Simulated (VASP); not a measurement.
# Lu4P4NO15 (a cell with a defect) in VASP: electric field gradients with r2SCAN

Aim: the electric field gradients of Lu4P4NO15 (a cell with a defect) with r2SCAN.

Program: VASP 6.6.1. These are calculated values, not measurements. Logs are shortened: lines on timing, memory, paths and dates and some standing lists are left out, and cuts for length are marked.

**1. The cell of the first run**

The cell holds a defect, 24 atoms: a = 4.552 Å, b = 6.113 Å, c = 8.877 Å, α = 83.35°, β = 75.14°, γ = 111.86°.

**2. Electric field gradients, r2SCAN, collinear spin**

Contents of POSCAR:

```
Lu4P4NO15
1.0
    0.0000000000      4.5520000000      0.0000000000
    2.2760000000     -2.2760000000     -5.1965000000
   -6.8280000000      2.2760000000     -5.1965000000
Lu P O N
4 4 15 1
Direct
    0.2512924982      0.7487583831      0.2518897021
    0.7481207303      0.2497861131      0.7482949945
    0.6293008903      0.3790618523      0.1234913378
    0.1260424265      0.8755363330      0.6232986208
    0.5004314376      0.4991470497      0.5001314845
    0.0131495098      0.0027208596     -0.0016266399
    0.8744922031      0.1246570575      0.3741732060
    0.3707433207      0.6261105074      0.8757322424
    0.6522772633      0.0745190146      0.2688395329
    0.1469118317      0.5744700539      0.7704229625
    0.7058531275      0.7642704308      0.0830354948
    0.2019480884      0.2576781428      0.5845415926
    0.0118043269      0.9376482927      0.4029362342
    0.4968439530      0.4320721468      0.9051934255
    0.7201671512      0.5064582433      0.3368758536
    0.2263106120      0.0011789053      0.8354993931
    0.2332443275      1.0470879026      0.1060584548
    0.7179921592      0.5511016849      0.6074789691
    0.1730791212      0.3654964018      0.2896829072
    0.6749333758      0.8627687391      0.7888917923
    0.3592772142      0.6843118632      0.4729633389
    0.1582505746      0.6256464369      0.0387584419
    0.6557192441      0.1191519086      0.5371293478
    0.8629350229      0.1929672071      0.9698530305
```

Contents of INCAR.step1:

```
SYSTEM = Lu4P4NO15
ALGO = Normal
EDIFF = 1E-4
ENCUT = 520
GGA = PE
ISMEAR = -1
ISPIN = 2
KPAR = 4
LASPH = .TRUE.
LCHARG = .FALSE.
LREAL = Auto
LWAVE = .TRUE.
MAGMOM = 0 0 0 0 0 0 0 0 0 0 0.05 0 0 0 0 0 0 0 0 0 0 0 0 0.42
NBANDS = 130
NELM = 150
NUPDOWN = 1.0
PREC = Accurate
SIGMA = 0.01
```

Contents of INCAR.step2:

```
SYSTEM = Lu4P4NO15
ALGO = Normal
EDIFF = 1E-8
ENCUT = 520
ISIF = 2
ISMEAR = -1
ISPIN = 2
ISTART = 1
KPAR = 4
LASPH = .TRUE.
LCHARG = .FALSE.
LEFG = .TRUE.
LMIXTAU = .TRUE.
LORBIT = 11
LREAL = Auto
LWAVE = .FALSE.
MAGMOM = 0 0 0 0 0 0 0 0 0 0 0.05 0 0 0 0 0 0 0 0 0 0 0 0 0.42
METAGGA = R2SCAN
NBANDS = 130
NELM = 150
NUPDOWN = 1.0
PREC = Accurate
SIGMA = 0.01
```

Contents of KPOINTS:

```
k-points
0
G
  3 2 2
  0 0 0
```

Potentials or basis: VASP PAW PBE potentials, release 64 (Lu, P, O, N).

Run with:

```bash
cat potpaw_PBE.64/Lu/POTCAR potpaw_PBE.64/P/POTCAR potpaw_PBE.64/O/POTCAR potpaw_PBE.64/N/POTCAR > POTCAR
cp INCAR.step1 INCAR
mpirun -np 4 vasp_std > vasp.out
cp INCAR.step2 INCAR
mpirun -np 4 vasp_std > vasp.out
```

OUTCAR:

```text
SYSTEM = Lu4P4NO15
   EDIFF = 1E-8
   ENCUT = 520
   ISIF = 2
   ISMEAR = -1
   ISPIN = 2
   ISTART = 1
   LASPH = .TRUE.
   LORBIT = 11
   LREAL = Auto
   METAGGA = R2SCAN
   NELM = 150
   NUPDOWN = 1.0
   PREC = Accurate

 ion  position               nearest neighbor table
   1  0.251  0.749  0.252-  17 2.15  21 2.17  15 2.18  11 2.18   9 2.20  22 2.20  19 2.21  13 2.21
                             5 3.20   5 3.22   6 3.22   6 3.27   4 3.43   3 3.44   3 3.45   3 3.48
   2  0.748  0.250  0.748-  16 2.16  18 2.17  12 2.18  24 2.18  23 2.20  10 2.21  14 2.23  20 2.23
                             6 3.17   5 3.20   5 3.22   6 3.26   4 3.44   4 3.46   4 3.46   3 3.47
   3  0.629  0.379  0.123-  22 2.18  19 2.18   9 2.19  24 2.19  14 2.20  15 2.21  17 2.21  11 2.22
                             8 3.18   7 3.22   8 3.22   7 3.24   1 3.44   1 3.45   2 3.47   1 3.48
   4  0.126  0.876  0.623-  20 2.17  23 2.18  13 2.18  10 2.18  21 2.20  12 2.20  18 2.20  16 2.20
                             7 3.21   7 3.22   8 3.22   8 3.24   1 3.43   2 3.44   2 3.46   2 3.46
   5  0.500  0.499  0.500-  18 1.52  21 1.52  15 1.52  12 1.52   2 3.20   1 3.20   1 3.22   2 3.22
[... 9 lines left out ...]
  11  0.706  0.764  0.083-   6 1.53   1 2.18   3 2.22
  12  0.202  0.258  0.585-   5 1.52   2 2.18   4 2.20
  13  0.012  0.938  0.403-   7 1.52   4 2.18   1 2.21
  14  0.497  0.432  0.905-   8 1.52   3 2.20   2 2.23
[... 8 lines left out ...]
  23  0.656  0.119  0.537-   7 1.52   4 2.18   2 2.20
  24  0.863  0.193  0.970-   6 1.58   2 2.18   3 2.19

  LATTYP: Found a base centered monoclinic cell.
 ALAT       =    11.3461514621
 B/A-ratio  =     0.4011933046
 C/A-ratio  =     0.8023866093
 COS(beta)  =    -0.4011933046

  Lattice vectors:

 A1 = (   2.2760000000,   2.2760000000,  -5.1965000000)
 A2 = (   2.2760000000,  -2.2760000000,  -5.1965000000)
 A3 = (  -9.1040000000,  -0.0000000000,   0.0000000000)

Analysis of symmetry for initial positions (statically):
=====================================================================
 Subroutine PRICEL returns:
 Original cell was already a primitive cell.

 Routine SETGRP: Setting up the symmetry group for a
 base centered monoclinic supercell.

 Subroutine GETGRP returns: Found  1 space group operations
 (whereof  1 operations were pure point group operations)
 out of a pool of  4 trial point group operations.

The static configuration has the point symmetry C_1 .

Analysis of symmetry for dynamics (positions and initial velocities):
=====================================================================
 Subroutine PRICEL returns:
 Original cell was already a primitive cell.

 Routine SETGRP: Setting up the symmetry group for a
 base centered monoclinic supercell.

 Subroutine GETGRP returns: Found  1 space group operations
 (whereof  1 operations were pure point group operations)
 out of a pool of  4 trial point group operations.

The dynamic configuration has the point symmetry C_1 .

Analysis of structural, dynamic, and magnetic symmetry:
=====================================================================
 Subroutine PRICEL returns:
 Original cell was already a primitive cell.

 Routine SETGRP: Setting up the symmetry group for a
 base centered monoclinic supercell.

 Subroutine GETGRP returns: Found  1 space group operations
 (whereof  1 operations were pure point group operations)
 out of a pool of  4 trial point group operations.

The overall configuration has the point symmetry C_1 .

 Subroutine INISYM returns: Found  1 space group operations
 (whereof  1 operations are pure point group operations),
 and found     1 'primitive' translations

----------------------------------------------------------------------------------------

                                     Primitive cell

[... 181 lines left out ...]
  ext. energy  EPLUGINS =         0.00000000
  ---------------------------------------------------
  free energy    TOTEN  =      -354.80488506 eV

  energy without entropy =     -354.80488506  energy(sigma->0) =     -354.80488506

 E-fermi :   5.1500     XC(G=0): -13.4405

 val. band max:        4.9047761870   @ k =   0.0000   0.5000  -0.0000
 cond. band min:       6.6039588578   @ k =   0.3333   0.0000  -0.0000
 fundamental gap:      1.6991826709
 Fermi energy:         5.1198140014

 spin component 1

 k-point     1 :       0.0000    0.0000    0.0000
  band No.  band energies     occupation
      1     -49.7855      1.00000
      2     -49.7516      1.00000
      3     -49.6817      1.00000
      4     -49.6376      1.00000
      5     -20.7377      1.00000
      6     -20.6332      1.00000
[... 965 lines left out ...]
    118      13.6090      0.00000
    119      13.8392      0.00000
 Fermi energy:         5.1499832731

 spin component 2

 k-point     1 :       0.0000    0.0000    0.0000
  band No.  band energies     occupation
      1     -49.7841      1.00000
      2     -49.7520      1.00000
      3     -49.6795      1.00000
      4     -49.6363      1.00000
      5     -20.7328      1.00000
      6     -20.6296      1.00000
[... 965 lines left out ...]
    118      13.6248      0.00000
    119      13.8546      0.00000
 [bands above 119 left out]

------------------------ aborting loop because EDIFF is reached ----------------------------------------

  FORCE on cell =-STRESS in cart. coord.  units (eV):
  Direction    XX          YY          ZZ          XY          YZ          ZX
  --------------------------------------------------------------------------------------
  -------------------------------------------------------------------------------------
  Total       52.7548457     53.6191519     51.8366890     -1.2057599      1.2029760      0.0499345
  in kB      392.4890146    398.9193369    385.6580512     -8.9706930      8.9499806      0.3715061
  external PRESSURE =     392.3554676 kB  Pullay stress =       0.0000000 kB

 VOLUME and BASIS-vectors are now :
 -----------------------------------------------------------------------------
  energy-cutoff  :      520.00
  volume of cell :      215.35
      direct lattice vectors                 reciprocal lattice vectors
     0.000000000  4.552000000  0.000000000     0.109841828  0.219683656 -0.048109304
     2.276000000 -2.276000000 -5.196500000     0.109841828  0.000000000 -0.144327913
    -6.828000000  2.276000000 -5.196500000    -0.109841828  0.000000000 -0.048109304

 POSITION                                       TOTAL-FORCE (eV/Angst)
 -----------------------------------------------------------------------------------
     -0.01573      0.01301     -5.19987        -0.051694      0.076056      0.052799
     -4.54085      4.54005     -5.18653         0.151461     -0.012237      0.140896
      0.01955      2.28290     -2.61152        -0.086086     -0.135761     -0.163611
     -2.26316     -0.00035     -7.78870         0.001855     -0.075296     -0.060694
     -2.27884      2.28020     -5.19275        -0.023244      0.003343     -0.035475
     -6.81070      2.32596     -5.20219        -0.241764      0.305329      0.298599
[... 16 lines left out ...]
     -3.39633      3.93615     -3.41037         0.562320      0.270550      0.361297
     -6.18296      5.69627     -6.04260        -0.215197      0.341797      0.219235
 -----------------------------------------------------------------------------------
    total drift:                               -0.043260      0.013635      0.019943

  FREE ENERGIE OF THE ION-ELECTRON SYSTEM (eV)
  ---------------------------------------------------
  free  energy   TOTEN  =      -354.8048850618 eV

  energy  without entropy=     -354.8048850618  energy(sigma->0) =     -354.80488506

 Electric field gradients (V/A^2)
---------------------------------------------------------------------
 ion       V_xx      V_yy      V_zz      V_xy      V_xz      V_yz
---------------------------------------------------------------------
   1      19.281    66.879   -86.161    19.776    13.952    11.725
   2      -2.886    48.089   -45.203    48.798   -35.162    42.591
   3      88.360    46.036  -134.396   -45.828   -43.290   -50.293
   4      44.106    43.618   -87.724   -13.030     2.631     2.202
   5      -8.269    -7.522    15.791    -0.584    -0.961     0.442
   6       2.125   -16.535    14.411    13.441     4.793   -19.891
[... 16 lines left out ...]
  23      35.572   -30.286    -5.287    53.016    49.187    15.139
  24      27.408    20.519   -47.927    56.401   -65.419   -14.260
---------------------------------------------------------------------

 Electric field gradients after diagonalization (V/A^2)
 (convention: |V_zz| > |V_xx| > |V_yy|)
----------------------------------------------------------------------
 ion       V_xx      V_yy      V_zz     asymmetry (V_yy - V_xx)/ V_zz
----------------------------------------------------------------------
   1      75.574    12.946   -88.520       0.707
   2      80.901    11.559   -92.460       0.750
   3     118.094    41.145  -159.239       0.483
   4      56.895    30.928   -87.823       0.296
   5      -8.605    -7.233    15.838       0.087
   6      24.278     7.860   -32.139       0.511
[... 16 lines left out ...]
  23     -62.790   -28.667    91.457       0.373
  24     -88.591   -14.971   103.561       0.711
----------------------------------------------------------------------

           NMR quadrupolar parameters

 Cq : quadrupolar parameter    Cq=e*Q*V_zz/h
 eta: asymmetry parameters     (V_yy - V_xx)/ V_zz
 Q  : nuclear electric quadrupole moment in mb (millibarn)
----------------------------------------------------------------------
 ion       Cq(MHz)       eta       Q (mb)
----------------------------------------------------------------------
   1      -0.214       0.707       1.000
   2      -0.224       0.750       1.000
   3      -0.385       0.483       1.000
   4      -0.212       0.296       1.000
   5       0.038       0.087       1.000
   6      -0.078       0.511       1.000
[... 16 lines left out ...]
  23       0.221       0.373       1.000
  24       0.250       0.711       1.000
----------------------------------------------------------------------

 total charge

# of ion       s       p       d       f       tot
--------------------------------------------------
    1        2.196   6.183   0.968  14.270  23.617
    2        2.204   6.187   0.994  14.256  23.641
    3        2.200   6.184   0.985  14.253  23.621
    4        2.195   6.181   0.962  14.267  23.605
    5        0.906   1.553   0.000   0.000   2.459
    6        0.918   1.561   0.000   0.000   2.479
[... 16 lines left out ...]
   23        1.577   3.732   0.000   0.000   5.310
   24        1.297   2.588   0.000   0.000   3.885
--------------------------------------------------
tot         37.390  89.427   3.908  57.045 187.770

 magnetization (x)

# of ion       s       p       d       f       tot
--------------------------------------------------
    1       -0.000  -0.000  -0.002   0.000  -0.002
    2       -0.002  -0.001  -0.004   0.009   0.002
    3       -0.001  -0.000  -0.004   0.009   0.004
    4        0.000   0.001   0.001   0.001   0.004
    5       -0.000  -0.000   0.000   0.000  -0.000
    6       -0.003  -0.008   0.000   0.000  -0.011
[... 16 lines left out ...]
   23        0.000   0.002   0.000   0.000   0.002
   24        0.022   0.524   0.000   0.000   0.546
--------------------------------------------------
tot          0.024   0.715  -0.008   0.020   0.751
```

Run time: 13 min. Hardware: 4 MPI ranks of AMD EPYC 9R45 (Zen 5), shared host; peak memory 0.7 GiB.

Results:

* Free energy: -354.8049 eV
* Pressure: 39.2 GPa
* Largest force: 0.788 eV/Å
* Net moment: 1.00 μB per cell
* Site moments: Lu -0.00, +0.00; P -0.00, -0.01, +0.00; O +0.01, +0.04, +0.06, +0.00, +0.03, -0.00; N +0.55 μB
* Valence electrons inside the program's atomic spheres: Lu 23.62, 23.64, 23.61; P 2.46, 2.48; O 5.30, 5.29, 5.31; N 3.88

Forces in eV/Å, atoms in the order of the input:
```
Lu  -0.052  0.076  0.053
Lu   0.151 -0.012  0.141
Lu  -0.086 -0.136 -0.164
Lu   0.002 -0.075 -0.061
P   -0.023  0.003 -0.035
P   -0.242  0.305  0.299
P    0.003 -0.048  0.026
P    0.092  0.069 -0.002
O   -0.281  0.617 -0.401
O   -0.302  0.605 -0.372
O    0.588  0.271 -0.410
O    0.554  0.280 -0.385
O    0.300 -0.474 -0.342
O    0.306 -0.497 -0.367
O   -0.555 -0.280 -0.356
O   -0.563 -0.289 -0.425
O    0.315 -0.598  0.367
O    0.270 -0.579  0.396
O   -0.538 -0.271  0.377
O   -0.551 -0.305  0.332
O   -0.283  0.477  0.344
O    0.547  0.246  0.405
O    0.562  0.271  0.361
N   -0.215  0.342  0.219
```

Electric field gradients, principal values (V/Å²):
| atom | least | middle | greatest (by size) |
| --- | --- | --- | --- |
| 1 Lu | 12.946 | 75.574 | -88.520 |
| 2 Lu | 11.559 | 80.901 | -92.460 |
| 3 Lu | 41.145 | 118.094 | -159.239 |
| 4 Lu | 30.928 | 56.895 | -87.823 |
| 5 P | -7.233 | -8.605 | 15.838 |
| 6 P | 7.860 | 24.278 | -32.139 |
| 7 P | -7.920 | -8.918 | 16.838 |
| 8 P | -3.835 | -11.323 | 15.159 |
| 9 O | -28.540 | -62.519 | 91.060 |
| 10 O | -24.624 | -63.435 | 88.058 |
| 11 O | -25.655 | -63.495 | 89.149 |
| 12 O | -29.103 | -63.297 | 92.400 |
| 13 O | -27.443 | -65.091 | 92.534 |
| 14 O | -28.679 | -56.536 | 85.215 |
| 15 O | -30.132 | -62.587 | 92.720 |
| 16 O | -26.651 | -63.021 | 89.673 |
| 17 O | -36.336 | -53.962 | 90.299 |
| 18 O | -30.665 | -61.354 | 92.019 |
| 19 O | -28.790 | -62.906 | 91.696 |
| 20 O | -31.163 | -63.276 | 94.439 |
| 21 O | -28.173 | -63.545 | 91.718 |
| 22 O | -28.065 | -64.870 | 92.935 |
| 23 O | -28.667 | -62.790 | 91.457 |
| 24 N | -14.971 | -88.591 | 103.561 |

Caveat: the k points lie up to 0.57 Å⁻¹ apart; without QUAD_EFG the Cq values of the log hold for a quadrupole moment of 1 mb, not for the nuclei; the PAW data sets were made with another functional, which shifts forces and pressure a little; spin-orbit coupling is left out, which moves the levels of the heavy elements; the total moment is fixed, so each spin has its own Fermi level.
